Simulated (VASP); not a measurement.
# LaSiI in VASP: further runs

LaSiI is run at these levels: PBEsol; tasks: single point.

All numbers are computed with VASP 6.6.1; they aren't measurements. Logs are shortened: lines on timing, memory, paths and dates and some standing lists are left out, and cuts for length are marked.

## (1) The cell of the first run

Symmetry: P3m1, No. 156, trigonal system. Conventional cell: a = 4.241 Å, b = 4.241 Å, c = 12.109 Å, α = 90.00°, β = 90.00°, γ = 120.00°. La (site symmetry 3m) has 6 Si at 3.15 to 3.24 Å and 3 I at 3.15 Å and 7 La at 4.11 to 4.24 Å within 4.3 Å. Within 4.3 Å of La (site symmetry 3m) lie 6 Si at 3.15 to 3.24 Å and 3 I at 3.28 Å and 7 La at 4.11 to 4.24 Å. Si (site symmetry 3m) has 3 Si at 2.45 Å and 6 La at 3.15 to 3.24 Å within 3.3 Å. Si (site symmetry 3m) has 3 Si at 2.45 Å and 6 La at 3.15 to 3.24 Å within 3.3 Å. I (site symmetry 3m) has 3 La at 3.28 Å and 9 I at 4.24 to 4.54 Å and 1 Si at 4.31 Å within 4.6 Å. Within 4.3 Å of I (site symmetry 3m) lie 3 La at 3.15 Å and 1 Si at 4.11 Å and 6 I at 4.24 Å.

## (2) Single point, PBEsol

Input file INCAR:

```
SYSTEM = LaSiI
  PREC = Accurate
  ENCUT = 520
  EDIFF = 1E-7
  ISMEAR = -1
  SIGMA = 0.15
  LREAL = .FALSE.
  LASPH = .TRUE.
  NELM = 60
  ALGO = Normal
  ISIF = 2
  LWAVE = .FALSE.
  LCHARG = .FALSE.
  GGA = PS
  NBANDS = 31
```

Input file KPOINTS:

```
regular mesh
0
G
  6 6 2
  0 0 0
```

Input file POSCAR:

```
LaSiI
1.0
    4.2412085300      0.0000000000      0.0000000000
   -2.1206042600      3.6729943300      0.0000000000
    0.0000000000      0.0000000000     12.1088929900
La Si I
2 2 2
Direct
    0.0000000000      0.0000000000      0.1696531997
    0.0000000000      0.0000000000      0.8303468003
    0.3333333296      0.6666666703      0.0055351897
    0.6666666704      0.3333333297      0.9944648103
    0.3333333296      0.6666666703      0.6496684401
    0.6666666704      0.3333333297      0.3338147734
```

Potentials or basis: VASP PAW PBE potentials, release 64 (La, Si, I).

Launch:

```console
> cat potpaw_PBE.64/La/POTCAR potpaw_PBE.64/Si/POTCAR potpaw_PBE.64/I/POTCAR > POTCAR
> mpirun -np 1 vasp_std > vasp.out
```

OUTCAR:

```text
SYSTEM = LaSiI
   PREC = Accurate
   ENCUT = 520
   EDIFF = 1E-7
   ISMEAR = -1
   LREAL = .FALSE.
   LASPH = .TRUE.
   NELM = 60
   ISIF = 2
   GGA = PS

 ion  position               nearest neighbor table
   1  0.000  0.000  0.170-   3 3.15   3 3.15   3 3.15   6 3.15   6 3.15   6 3.15   4 3.24   4 3.24
                             4 3.24
   2  0.000  0.000  0.830-   4 3.15   4 3.15   4 3.15   3 3.24   3 3.24   3 3.24   5 3.28   5 3.28
                             5 3.28
   3  0.333  0.667  0.006-   4 2.45   4 2.45   4 2.45   1 3.15   1 3.15   1 3.15   2 3.24   2 3.24
                             2 3.24
   4  0.667  0.333  0.994-   3 2.45   3 2.45   3 2.45   2 3.15   2 3.15   2 3.15   1 3.24   1 3.24
                             1 3.24
   5  0.333  0.667  0.650-   2 3.28   2 3.28   2 3.28
   6  0.667  0.333  0.334-   1 3.15   1 3.15   1 3.15

  LATTYP: Found a hexagonal cell.
 ALAT       =     4.2412085300
 C/A-ratio  =     2.8550572094

  Lattice vectors:

 A1 = (   4.2412085300,   0.0000000000,   0.0000000000)
 A2 = (  -2.1206042600,   3.6729943300,   0.0000000000)
 A3 = (   0.0000000000,   0.0000000000,  12.1088929900)

Analysis of symmetry for initial positions (statically):
=====================================================================
 Subroutine PRICEL returns:
 Original cell was already a primitive cell.

 Routine SETGRP: Setting up the symmetry group for a
 hexagonal supercell.

 Subroutine GETGRP returns: Found  6 space group operations
 (whereof  6 operations were pure point group operations)
 out of a pool of 24 trial point group operations.

The static configuration has the point symmetry C_3v.

Analysis of symmetry for dynamics (positions and initial velocities):
=====================================================================
 Subroutine PRICEL returns:
 Original cell was already a primitive cell.

 Routine SETGRP: Setting up the symmetry group for a
 hexagonal supercell.

 Subroutine GETGRP returns: Found  6 space group operations
 (whereof  6 operations were pure point group operations)
 out of a pool of 24 trial point group operations.

The dynamic configuration has the point symmetry C_3v.

 Subroutine INISYM returns: Found  6 space group operations
 (whereof  6 operations are pure point group operations),
 and found     1 'primitive' translations

----------------------------------------------------------------------------------------

                                     Primitive cell

  volume of cell :     188.6315

  direct lattice vectors                    reciprocal lattice vectors
     4.241208530  0.000000000  0.000000000     0.235781852  0.136128715  0.000000000
    -2.120604260  3.672994330  0.000000000     0.000000000  0.272257431  0.000000000
     0.000000000  0.000000000 12.108892990     0.000000000  0.000000000  0.082583932

  length of vectors
     4.241208530  4.241208528 12.108892990     0.272257431  0.272257431  0.082583932

  position of ions in fractional coordinates (direct lattice)
     0.000000000  0.000000000  0.169653200
     0.000000000  0.000000000  0.830346800
     0.333333330  0.666666670  0.005535190
     0.666666670  0.333333330  0.994464810
     0.333333330  0.666666670  0.649668440
     0.666666670  0.333333330  0.333814773

  ion indices of the primitive-cell ions
   primitive index   ion index
                 1           1
                 2           2
                 3           3
                 4           4
                 5           5
                 6           6

----------------------------------------------------------------------------------------

 KPOINTS: regular mesh

Automatic generation of k-mesh.
 Grid dimensions read from file:
 generate k-points for:    6    6    2

 Generating k-lattice:

  Cartesian coordinates                     Fractional coordinates (reciprocal lattice)
     0.039296975  0.022688119  0.000000000     0.166666667  0.000000000  0.000000000
     0.000000000  0.045376238  0.000000000     0.000000000  0.166666667  0.000000000
     0.000000000  0.000000000  0.041291966     0.000000000  0.000000000  0.500000000

  Length of vectors
     0.045376238  0.045376238  0.041291966

  Shift w.r.t. Gamma in fractional coordinates (k-lattice)
     0.000000000  0.000000000  0.000000000

 Subroutine IBZKPT returns following result:
 ===========================================

 Found     14 irreducible k-points:

 Following reciprocal coordinates:
            Coordinates               Weight
  0.000000  0.000000  0.000000      1.000000
  0.166667 -0.000000  0.000000      6.000000
  0.333333 -0.000000  0.000000      6.000000
  0.500000 -0.000000  0.000000      3.000000
  0.166667  0.166667  0.000000      6.000000
  0.333333  0.166667  0.000000     12.000000
  0.333333  0.333333  0.000000      2.000000
  0.000000  0.000000  0.500000      1.000000
  0.166667 -0.000000  0.500000      6.000000
  0.333333 -0.000000  0.500000      6.000000
  0.500000 -0.000000  0.500000      3.000000
  0.166667  0.166667  0.500000      6.000000
  0.333333  0.166667  0.500000     12.000000
  0.333333  0.333333  0.500000      2.000000
   k-points           NKPTS =     14   k-points in BZ     NKDIM =     14   number of bands    NBANDS=     31
   number of dos      NEDOS =    301   number of ions     NIONS =      6
   total plane-waves  NPLWV =  92160
   dimension x,y,z NGX =    32 NGY =   32 NGZ =   90
   dimension x,y,z NGXF=    64 NGYF=   64 NGZF=  180
   ions per type =               2   2   2
   NGX,Y,Z   is equivalent  to a cutoff of  12.54, 12.54, 12.36 a.u.
   NGXF,Y,Z  is equivalent  to a cutoff of  25.09, 25.09, 24.71 a.u.
 SYSTEM =  LaSiI
   PREC   = accura    normal or accurate (medium, high low for compatibility)
   ISTART =      0    job   : 0-new  1-cont  2-samecut
   ICHARG =      2    charge: 1-file 2-atom 10-const
   ISPIN  =      1    spin polarized calculation?
   LNONCOLLINEAR =      F non collinear calculations
   LSORBIT =      F    spin-orbit coupling
   LASPH  =      T    aspherical Exc in radial PAW
   ENCUT  =  520.0 eV  38.22 Ry    6.18 a.u.   7.89  7.89 22.51*2*pi/ulx,y,z
   NELM   =     60;   NELMIN=  2; NELMDL= -5     # of ELM steps
   EDIFF  = 0.1E-06   stopping-criterion for ELM
   LREAL  =      F    real-space projection
   EDIFFG = 0.1E-05   stopping-criterion for IOM
   NSW    =      0    number of steps for IOM
   IBRION =     -1    ionic relax: 0-MD 1-quasi-New 2-CG
   NFREE  =      0    steps in history (QN), initial steepest desc. (CG)
   ISIF   =      2    stress and relaxation
   ISYM   =      2    0-nonsym 1-usesym 2-fastsym
   POTIM  = 0.5000    time-step for ionic-motion
   TEBEG  =    0.0;   TEEND  =   0.0 temperature during run
   PSTRESS=    0.0 pullay stress
   NELECT =      44.0000    total number of electrons
   NUPDOWN=      -1.0000    fix difference up-down
   EMIN   =  10.00;   EMAX   =-10.00  energy-range for DOS
   EFERMI =   0.00;   METHOD = LEGACY
   ISMEAR =    -1;   SIGMA  =   0.15  broadening in eV -4-tet -1-fermi 0-gaus
   EFERMI_NEDOS =   21; number of points for ismear=-14 and -15
   IALGO  =     38    algorithm
   IMIX   =      4    mixing-type and parameters
     AMIX     =   0.40;   BMIX     =  1.00
     AMIX_MAG =   1.60;   BMIX_MAG =  1.00
  volume/ion in A,a.u.               =      31.44       212.16
  Fermi-wavevector in a.u.,A,eV,Ry     =   1.007753  1.904378 13.817627  1.015567
  Thomas-Fermi vector in A             =   2.140578
   LORBIT       =      0    0 simple, 1 ext, 2 COOP (PROOUT), +10 PAW based schemes
   GGA     = PS    functional components
   LHFCALC =     F    Hartree Fock is set to
   AEXX    =    0.0000 exact exchange contribution
   IVDW    =     0    specifies the selected vdW correction
   LEPSILON=     F    determine dielectric tensor
   LRPA    =     F    only Hartree local field effects (RPA)
 non-spin polarized calculation
  energy-cutoff  :      520.00
  volume of cell :      188.63
 maximum number of plane-waves:      5112
 NGX is ok and might be reduce to    32
   NGX = 15   NGY = 15   NGZ = 45

 number of electron      44.0000003 magnetization

 Free energy of the ion-electron system (eV)
  ---------------------------------------------------
  ext. energy  EPLUGINS =         0.00000000
  ---------------------------------------------------
  free energy    TOTEN  =       -32.69494602 eV

  energy without entropy =      -32.54555537  energy(sigma->0) =      -32.62025069

 E-fermi :   6.2325     XC(G=0):  -9.1103

 val. band max:        6.1962742248   @ k =   0.1667   0.1667   0.0000
 cond. band min:       6.5538885578   @ k =   0.1667  -0.0000   0.0000
 fundamental gap:      0.3576143330
 Fermi energy:         6.2324857465

 k-point     1 :       0.0000    0.0000    0.0000
  band No.  band energies     occupation
      1     -26.4522      2.00000
      2     -26.3723      2.00000
      3     -10.6591      2.00000
      4     -10.3505      2.00000
      5     -10.0257      2.00000
      6     -10.0257      2.00000
[... 23 lines left out ...]
     30       8.2565      0.00000
     31       8.3272      0.00000

 k-point     2 :       0.1667   -0.0000    0.0000
  band No.  band energies     occupation
      1     -26.4438      2.00000
      2     -26.3633      2.00000
      3     -10.5917      2.00000
      4     -10.3165      2.00000
      5     -10.1786      2.00000
      6     -10.1126      2.00000
[... 23 lines left out ...]
     30       8.2714      0.00000
     31       8.2766      0.00000

 k-point     3 :       0.3333   -0.0000    0.0000
  band No.  band energies     occupation
      1     -26.4270      2.00000
      2     -26.3453      2.00000
      3     -10.4896      2.00000
      4     -10.4510      2.00000
      5     -10.3862      2.00000
      6     -10.1760      2.00000
[... 363 lines left out ...]
     30       8.3849      0.00000
     31       8.4234      0.00000

 k-point    14 :       0.3333    0.3333    0.5000
  band No.  band energies     occupation
      1     -26.4143      2.00000
      2     -26.3318      2.00000
      3     -10.4767      2.00000
      4     -10.4218      2.00000
      5     -10.3348      2.00000
      6     -10.3294      2.00000
[... 23 lines left out ...]
     30       8.3935      0.00000
     31       8.4123      0.00000

------------------------ aborting loop because EDIFF is reached ----------------------------------------

  FORCE on cell =-STRESS in cart. coord.  units (eV):
  Direction    XX          YY          ZZ          XY          YZ          ZX
  --------------------------------------------------------------------------------------
  -------------------------------------------------------------------------------------
  Total       -1.6299645     -1.6299645     -0.4079236     -0.0000000      0.0000000      0.0000000
  in kB      -13.8444086    -13.8444086     -3.4647758     -0.0000000      0.0000000      0.0000000
  external PRESSURE =     -10.3845310 kB  Pullay stress =       0.0000000 kB

 VOLUME and BASIS-vectors are now :
 -----------------------------------------------------------------------------
  energy-cutoff  :      520.00
  volume of cell :      188.63
      direct lattice vectors                 reciprocal lattice vectors
     4.241208530  0.000000000  0.000000000     0.235781852  0.136128715  0.000000000
    -2.120604260  3.672994330  0.000000000     0.000000000  0.272257431  0.000000000
     0.000000000  0.000000000 12.108892990     0.000000000  0.000000000  0.082583932

 POSITION                                       TOTAL-FORCE (eV/Angst)
 -----------------------------------------------------------------------------------
      0.00000      0.00000      2.05431         0.000000      0.000000     -0.884897
      0.00000      0.00000     10.05458         0.000000     -0.000000      0.040956
     -0.00000      2.44866      0.06703         0.000000     -0.000000     -0.039233
      2.12060      1.22433     12.04187         0.000000      0.000000     -0.028754
     -0.00000      2.44866      7.86677        -0.000000     -0.000000      0.223541
      2.12060      1.22433      4.04213        -0.000000     -0.000000      0.688386
 -----------------------------------------------------------------------------------
    total drift:                                0.000000     -0.000000     -0.000036

  FREE ENERGIE OF THE ION-ELECTRON SYSTEM (eV)
  ---------------------------------------------------
  free  energy   TOTEN  =       -32.6949460188 eV

  energy  without entropy=      -32.5455553709  energy(sigma->0) =      -32.62025069
```

Wall time 8 min (1 thread of Intel Xeon 8259CL, shared host); peak memory 0.34 GiB.

What came out:

```yaml
Free_energy: -32.6949 eV
Pressure: -1.0 GPa
Largest_force: 0.885 eV/Å
Band_gap_on_the_k_mesh: zero (bands 22 and 23 overlap by 1.08 eV)
```

Forces on the atoms (eV/Å):
```
La   0.000  0.000 -0.885
La   0.000  0.000  0.041
Si   0.000  0.000 -0.039
Si   0.000  0.000 -0.029
I    0.000  0.000  0.224
I    0.000  0.000  0.688
```

Stress tensor (GPa, compression positive):
```
-1.38  0.00  0.00
 0.00 -1.38  0.00
 0.00  0.00 -0.35
```

Levels at points of the mesh, in eV from the Fermi level:
```tsv
k point	band 20	band 21	band 22	band 23	band 24	band 25
(0.00, 0.00, 0.00)	-2.23	-1.23	-0.40	-0.19	-0.19	1.20
(0.50, 0.00, 0.00)	-1.95	-1.56	-1.40	1.26	1.49	1.81
(0.00, 0.00, 0.50)	-2.21	-1.29	-0.20	-0.20	-0.16	1.19
(0.50, 0.00, 0.50)	-1.94	-1.42	-1.37	1.29	1.43	1.81
```

Caveat: the PAW data sets were made with another functional, which shifts forces and pressure a little; spin-orbit coupling is left out, which moves the levels of the heavy elements.

## (3) Single point, PBEsol

Input file INCAR:

```
SYSTEM = LaSiI
  PREC = Accurate
  ENCUT = 520
  EDIFF = 1E-6
  ISMEAR = -1
  SIGMA = 0.15
  LREAL = .False.
  LASPH = .True.
  NELM = 60
  ALGO = Normal
  ISIF = 2
  LWAVE = .False.
  LCHARG = .True.
  GGA = PS
  LELF = .True.
  LVHAR = .True.
  NBANDS = 31
```

Input file KPOINTS:

```
Automatic mesh
0
Gamma
  6 6 2
  0 0 0
```

Changes to POSCAR since step 2:

```diff
@@ -13,2 +13,2 @@
     0.3333333296      0.6666666703      0.6496684401
-    0.6666666704      0.3333333297      0.3338147734
+    0.6666666704      0.3333333297      0.3420731667
```

Potentials or basis: VASP PAW PBE potentials, release 64 (La, Si, I).

Launch:

```console
> cat potpaw_PBE.64/La/POTCAR potpaw_PBE.64/Si/POTCAR potpaw_PBE.64/I/POTCAR > POTCAR
> mpirun -np 1 vasp_std > vasp.out
```

OUTCAR:

```text
SYSTEM = LaSiI
   PREC = Accurate
   ENCUT = 520
   EDIFF = 1E-6
   ISMEAR = -1
   LREAL = .False.
   LASPH = .True.
   NELM = 60
   ISIF = 2
   GGA = PS

 ion  position               nearest neighbor table
   1  0.000  0.000  0.170-   3 3.15   3 3.15   3 3.15   6 3.22   6 3.22   6 3.22   4 3.24   4 3.24
                             4 3.24
   2  0.000  0.000  0.830-   4 3.15   4 3.15   4 3.15   3 3.24   3 3.24   3 3.24   5 3.28   5 3.28
                             5 3.28
   3  0.333  0.667  0.006-   4 2.45   4 2.45   4 2.45   1 3.15   1 3.15   1 3.15   2 3.24   2 3.24
[... 675 lines left out ...]
  -------------------------------------------------------------------------------------
  Total       -2.1809717     -2.1809717     -1.4095696     -0.0000000      0.0000000     -0.0000000
  in kB      -18.5244913    -18.5244913    -11.9724427     -0.0000000      0.0000000     -0.0000000
  external PRESSURE =     -16.3404751 kB  Pullay stress =       0.0000000 kB

 VOLUME and BASIS-vectors are now :
 -----------------------------------------------------------------------------
  energy-cutoff  :      520.00
  volume of cell :      188.63
      direct lattice vectors                 reciprocal lattice vectors
     4.241208530  0.000000000  0.000000000     0.235781852  0.136128715  0.000000000
    -2.120604260  3.672994330  0.000000000     0.000000000  0.272257431  0.000000000
     0.000000000  0.000000000 12.108892990     0.000000000  0.000000000  0.082583932

 POSITION                                       TOTAL-FORCE (eV/Angst)
 -----------------------------------------------------------------------------------
      0.00000      0.00000      2.05431         0.000000      0.000000     -0.406881
      0.00000      0.00000     10.05458         0.000000      0.000000      0.016081
     -0.00000      2.44866      0.06703         0.000000     -0.000000     -0.032679
      2.12060      1.22433     12.04187         0.000000      0.000000     -0.000984
     -0.00000      2.44866      7.86677        -0.000000      0.000000      0.239153
      2.12060      1.22433      4.14213        -0.000000      0.000000      0.185309
 -----------------------------------------------------------------------------------
    total drift:                                0.000000     -0.000000      0.000002

  FREE ENERGIE OF THE ION-ELECTRON SYSTEM (eV)
  ---------------------------------------------------
  free  energy   TOTEN  =       -32.7381049078 eV

  energy  without entropy=      -32.5861078837  energy(sigma->0) =      -32.66210640
```

OSZICAR:

```text
N       E                     dE             d eps       ncg     rms          rms(c)
DAV:   1     0.446680888271E+03    0.44668E+03   -0.15947E+04   868   0.166E+03
DAV:   2     0.583844488138E+02   -0.38830E+03   -0.36815E+03  1140   0.300E+02
DAV:   3    -0.252784843599E+02   -0.83663E+02   -0.79763E+02  1335   0.164E+02
DAV:   4    -0.333918331127E+02   -0.81133E+01   -0.79035E+01  1674   0.477E+01
DAV:   5    -0.339772328682E+02   -0.58540E+00   -0.58348E+00  1481   0.125E+01    0.787E+00
DAV:   6    -0.328121206071E+02    0.11651E+01   -0.59154E+00  1624   0.108E+01    0.375E+00
DAV:   7    -0.327561986725E+02    0.55922E-01   -0.14597E+00  1472   0.543E+00    0.178E+00
DAV:   8    -0.327419235463E+02    0.14275E-01   -0.10789E-01  1624   0.221E+00    0.120E+00
DAV:   9    -0.327357481230E+02    0.61754E-02   -0.40387E-02  1312   0.965E-01    0.235E-01
DAV:  10    -0.327368741186E+02   -0.11260E-02   -0.59775E-03  1736   0.501E-01    0.207E-01
DAV:  11    -0.327377857103E+02   -0.91159E-03   -0.16213E-03  1312   0.226E-01    0.688E-02
DAV:  12    -0.327380391803E+02   -0.25347E-03   -0.83434E-04  1656   0.171E-01    0.433E-02
DAV:  13    -0.327380506286E+02   -0.11448E-04   -0.54277E-05  1440   0.321E-02    0.415E-02
DAV:  14    -0.327380849249E+02   -0.34296E-04   -0.57785E-05  1568   0.414E-02    0.224E-02
DAV:  15    -0.327381047275E+02   -0.19803E-04   -0.55488E-05  1200   0.375E-02    0.198E-02
DAV:  16    -0.327381046373E+02    0.90153E-07   -0.14552E-05  1712   0.280E-02    0.910E-03
DAV:  17    -0.327381049078E+02   -0.27051E-06   -0.10171E-06   824   0.583E-03
   1 F= -.32738105E+02 E0= -.32662106E+02  d E =-.151997E+00
```

Run time: 7.5 min. Hardware: 1 thread of Intel Xeon 8259CL, shared host; peak memory 0.35 GiB.

Results:

| Item | Value |
| --- | --- |
| Free energy | -32.7381 eV |
| Pressure | -1.6 GPa |
| Largest force | 0.407 eV/Å |
| Band gap on the k mesh | zero (bands 22 and 23 overlap by 1.07 eV) |

Forces in eV/Å, atoms in the order of the input:
```
La   0.000  0.000 -0.407
La   0.000  0.000  0.016
Si   0.000  0.000 -0.033
Si   0.000  0.000 -0.001
I    0.000  0.000  0.239
I    0.000  0.000  0.185
```

Levels at points of the mesh, in eV from the Fermi level:
| k point | band 18 | band 19 | band 20 | band 21 | band 22 | band 23 | band 24 | band 25 | band 26 | band 27 |
| --- | --- | --- | --- | --- | --- | --- | --- | --- | --- | --- |
| (0.00, 0.00, 0.00) | -2.24 | -2.21 | -2.21 | -1.23 | -0.43 | -0.18 | -0.18 | 1.20 | 1.20 | 1.29 |
| (0.50, 0.00, 0.00) | -2.82 | -2.63 | -1.93 | -1.59 | -1.39 | 1.27 | 1.52 | 1.81 | 1.91 | 1.98 |
| (0.00, 0.00, 0.50) | -2.50 | -2.17 | -2.17 | -1.28 | -0.20 | -0.19 | -0.19 | 1.20 | 1.20 | 1.29 |
| (0.50, 0.00, 0.50) | -2.91 | -2.55 | -1.92 | -1.41 | -1.38 | 1.30 | 1.46 | 1.81 | 1.90 | 1.98 |

Caveat: the PAW data sets were made with another functional, which shifts forces and pressure a little; spin-orbit coupling is left out, which moves the levels of the heavy elements.

(Continued in part 2 of 2.)

The gap in the log of VASP goes by the Fermi energy; the results here count the filled bands.